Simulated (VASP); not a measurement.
# CdAu (Pmma) in VASP: single point with BLYP

Aim: the single point of CdAu with BLYP.

Everything below comes from runs of VASP 6.6.1. Logs are shortened: lines on timing, memory, paths and dates and some standing lists are left out, and cuts for length are marked.

### 1 The cell of the first run

Symmetry: Pmma, No. 51, orthorhombic system. Conventional cell: a = 4.764 Å, b = 3.154 Å, c = 4.864 Å, α = 90.00°, β = 90.00°, γ = 90.00°. Within 3.9 Å of Cd (site symmetry mm2) lie 8 Au at 2.90 to 2.92 Å and 6 Cd at 3.00 to 3.86 Å. Within 3.9 Å of Au (site symmetry mm2) lie 8 Cd at 2.90 to 2.92 Å and 6 Au at 3.00 to 3.86 Å.

### 2 Single point, BLYP

The input, INCAR:

```
PREC = Accurate
ENCUT = 540
EDIFF = 1E-6
ISMEAR = 0
SIGMA = 0.1
LREAL = False
LASPH = True
NELM = 120
ALGO = Normal
ISIF = 2
LWAVE = False
LCHARG = False
GGA = B5
ALDAX = 1.0
AGGAX = 1.0
AGGAC = 1.0
ALDAC = 0.0
NBANDS = 47
GGA_COMPAT = False
```

The input, KPOINTS:

```
Automatic mesh
0
Gamma
  5 7 5
```

The input, POSCAR:

```
CdAu
1.0
    4.7645000000      0.0000000000      0.0000000000
    0.0000000000      3.1540000000      0.0000000000
    0.0000000000      0.0000000000      4.8644000000
Cd Au
2 2
Direct
    0.2500000000      0.0000000000      0.3120000000
    0.7500000000      0.0000000000      0.6880000000
    0.2500000000      0.5000000000      0.8120000000
    0.7500000000      0.5000000000      0.1880000000
```

Potentials or basis: VASP PAW PBE potentials, release 64 (Cd_sv_GW, Au_sv_GW).

On the command line:

```
cat potpaw_PBE.64/Cd_sv_GW/POTCAR potpaw_PBE.64/Au_sv_GW/POTCAR > POTCAR
mpirun -np 1 vasp_std > vasp.out
```

OUTCAR:

```text
PREC = Accurate
   ENCUT = 540
   EDIFF = 1E-6
   ISMEAR = 0
   LREAL = False
   LASPH = True
   NELM = 120
   ISIF = 2
   GGA = B5

 ion  position               nearest neighbor table
   1  0.250  0.000  0.312-   3 2.90   3 2.90   3 2.90   3 2.90   4 2.92   4 2.92   4 2.92   4 2.92

   2  0.750  0.000  0.688-   4 2.90   4 2.90   4 2.90   4 2.90   3 2.92   3 2.92   3 2.92   3 2.92

   3  0.250  0.500  0.812-   1 2.90   1 2.90   1 2.90   1 2.90   2 2.92   2 2.92   2 2.92   2 2.92
                             4 3.00   4 3.00
   4  0.750  0.500  0.188-   2 2.90   2 2.90   2 2.90   2 2.90   1 2.92   1 2.92   1 2.92   1 2.92
                             3 3.00   3 3.00

  LATTYP: Found a simple orthorhombic cell.
 ALAT       =     3.1540000000
 B/A-ratio  =     1.5106214331
 C/A-ratio  =     1.5422954978

  Lattice vectors:

 A1 = (   0.0000000000,  -3.1540000000,   0.0000000000)
 A2 = (   4.7645000000,   0.0000000000,   0.0000000000)
 A3 = (   0.0000000000,   0.0000000000,   4.8644000000)

Analysis of symmetry for initial positions (statically):
=====================================================================
 Subroutine PRICEL returns:
 Original cell was already a primitive cell.

 Routine SETGRP: Setting up the symmetry group for a
 simple orthorhombic supercell.

 Subroutine GETGRP returns: Found  8 space group operations
 (whereof  4 operations were pure point group operations)
 out of a pool of  8 trial point group operations.

The static configuration has the point symmetry C_2h.
 The point group associated with its full space group is D_2h.

Analysis of symmetry for dynamics (positions and initial velocities):
=====================================================================
 Subroutine PRICEL returns:
 Original cell was already a primitive cell.

 Routine SETGRP: Setting up the symmetry group for a
 simple orthorhombic supercell.

 Subroutine GETGRP returns: Found  8 space group operations
 (whereof  4 operations were pure point group operations)
 out of a pool of  8 trial point group operations.

The dynamic configuration has the point symmetry C_2h.
 The point group associated with its full space group is D_2h.

 Subroutine INISYM returns: Found  8 space group operations
 (whereof  4 operations are pure point group operations),
 and found     1 'primitive' translations
[... 94 lines left out ...]
   LNONCOLLINEAR =      F non collinear calculations
   LSORBIT =      F    spin-orbit coupling
   LASPH  =      T    aspherical Exc in radial PAW
   ENCUT  =  540.0 eV  39.69 Ry    6.30 a.u.   9.03  5.98  9.22*2*pi/ulx,y,z
   NELM   =    120;   NELMIN=  2; NELMDL= -5     # of ELM steps
   EDIFF  = 0.1E-05   stopping-criterion for ELM
   LREAL  =      F    real-space projection
   EDIFFG = 0.1E-04   stopping-criterion for IOM
   NSW    =      0    number of steps for IOM
   IBRION =     -1    ionic relax: 0-MD 1-quasi-New 2-CG
   NFREE  =      0    steps in history (QN), initial steepest desc. (CG)
   ISIF   =      2    stress and relaxation
   ISYM   =      2    0-nonsym 1-usesym 2-fastsym
   POTIM  = 0.5000    time-step for ionic-motion
   TEBEG  =    0.0;   TEEND  =   0.0 temperature during run
   PSTRESS=    0.0 pullay stress
   NELECT =      78.0000    total number of electrons
   NUPDOWN=      -1.0000    fix difference up-down
   EMIN   =  10.00;   EMAX   =-10.00  energy-range for DOS
   EFERMI =   0.00;   METHOD = LEGACY
   ISMEAR =     0;   SIGMA  =   0.10  broadening in eV -4-tet -1-fermi 0-gaus
   EFERMI_NEDOS =   21; number of points for ismear=-14 and -15
   IALGO  =     38    algorithm
   IMIX   =      4    mixing-type and parameters
     AMIX     =   0.40;   BMIX     =  1.00
     AMIX_MAG =   1.60;   BMIX_MAG =  1.00
  volume/ion in A,a.u.               =      18.27       123.32
  Fermi-wavevector in a.u.,A,eV,Ry     =   1.672901  3.161325 38.077238  2.798598
  Thomas-Fermi vector in A             =   2.757967
   LORBIT       =      0    0 simple, 1 ext, 2 COOP (PROOUT), +10 PAW based schemes
   GGA     = B5    functional components
   LHFCALC =     F    Hartree Fock is set to
   AEXX    =    0.0000 exact exchange contribution
   IVDW    =     0    specifies the selected vdW correction
   LEPSILON=     F    determine dielectric tensor
   LRPA    =     F    only Hartree local field effects (RPA)
 non-spin polarized calculation
 Gauss-broadening in eV      SIGMA  =   0.10
  energy-cutoff  :      540.00
  volume of cell :       73.10
 maximum number of plane-waves:      2096
   NGX = 19   NGY = 11   NGZ = 19

 number of electron      78.0000068 magnetization

 Free energy of the ion-electron system (eV)
  ---------------------------------------------------
  ext. energy  EPLUGINS =         0.00000000
  ---------------------------------------------------
  free energy    TOTEN  =        -4.38203993 eV

  energy without entropy =       -4.37906168  energy(sigma->0) =       -4.38055080

 E-fermi :   8.7516     XC(G=0): -11.9615

 val. band max:        8.6568049851   @ k =   0.0000   0.1429   0.2000
 cond. band min:       8.8296554509   @ k =   0.0000   0.4286   0.2000
 fundamental gap:      0.1728504658
 Fermi energy:         8.7515564222

 k-point     1 :       0.0000    0.0000    0.0000
  band No.  band energies     occupation
      1     -96.8405      2.00000
      2     -96.8383      2.00000
      3     -93.9674      2.00000
      4     -93.9654      2.00000
      5     -55.2489      2.00000
      6     -55.2380      2.00000
[... 1189 lines left out ...]
     46      17.2477      0.00000
     47      17.7537      0.00000

 [... further k-points ...]

------------------------ aborting loop because EDIFF is reached ----------------------------------------

  FORCE on cell =-STRESS in cart. coord.  units (eV):
  Direction    XX          YY          ZZ          XY          YZ          ZX
  --------------------------------------------------------------------------------------
  -------------------------------------------------------------------------------------
  Total        6.0783700      5.6386343      6.5603079      0.0000000      0.0000000     -0.0000000
  in kB      133.2261306    123.5879740    143.7892786      0.0000000      0.0000000     -0.0000000
  external PRESSURE =     133.5344610 kB  Pullay stress =       0.0000000 kB

 VOLUME and BASIS-vectors are now :
 -----------------------------------------------------------------------------
  energy-cutoff  :      540.00
  volume of cell :       73.10
      direct lattice vectors                 reciprocal lattice vectors
     4.764500000  0.000000000  0.000000000     0.209885612  0.000000000  0.000000000
     0.000000000  3.154000000  0.000000000     0.000000000  0.317057705  0.000000000
     0.000000000  0.000000000  4.864400000     0.000000000  0.000000000  0.205575199

 POSITION                                       TOTAL-FORCE (eV/Angst)
 -----------------------------------------------------------------------------------
      1.19112      0.00000      1.51769        -0.000000     -0.000000     -0.200866
      3.57337      0.00000      3.34671         0.000000     -0.000000      0.200866
      1.19112      1.57700      3.94989        -0.000000      0.000000      0.026245
      3.57337      1.57700      0.91451         0.000000     -0.000000     -0.026245
 -----------------------------------------------------------------------------------
    total drift:                                0.000000      0.000000     -0.000000

  FREE ENERGIE OF THE ION-ELECTRON SYSTEM (eV)
  ---------------------------------------------------
  free  energy   TOTEN  =        -4.3820399295 eV

  energy  without entropy=       -4.3790616781  energy(sigma->0) =       -4.38055080
```

stdout:

```text
POSCAR found type information on POSCAR CdAu
 POSCAR found :  2 types and       4 ions
 scaLAPACK will be used
 -----------------------------------------------------------------------------
|                                                                             |
|                                                                             |
|     You enforced a specific xc type in the INCAR file but a different       |
|     I HOPE YOU KNOW WHAT YOU ARE DOING!                                     |
|                                                                             |
 -----------------------------------------------------------------------------

 LDA part: xc-table for (Slater(with rela. corr.)+VWN5), standard interpolation
 POSCAR, INCAR and KPOINTS ok, starting setup
 FFT: planning ... GRIDC
 FFT: planning ... GRID_SOFT
 FFT: planning ... GRID
 WAVECAR not read
 entering main loop
```

Run time: 3.6 min. Hardware: 1 thread of Intel Xeon Platinum 8259CL at 2.50GHz (Skylake/Cascade Lake), shared host; peak memory 0.27 GiB.

What came out:

* Free energy: -4.3820 eV
* Pressure: 13.4 GPa
* Largest force: 0.201 eV/Å
* Band gap on the k mesh: zero (bands 39 and 40 overlap by 4.30 eV)

Forces in eV/Å, atoms in the order of the input:
```
Cd   0.000  0.000 -0.201
Cd   0.000  0.000  0.201
Au   0.000  0.000  0.026
Au   0.000  0.000 -0.026
```

Stress tensor (GPa, compression positive):
```
13.32  0.00  0.00
 0.00 12.36  0.00
 0.00  0.00 14.38
```

Caveat: the cell stands under pressure; the PAW data sets were made with another functional, which shifts forces and pressure a little; spin-orbit coupling is left out, which moves the levels of the heavy elements.
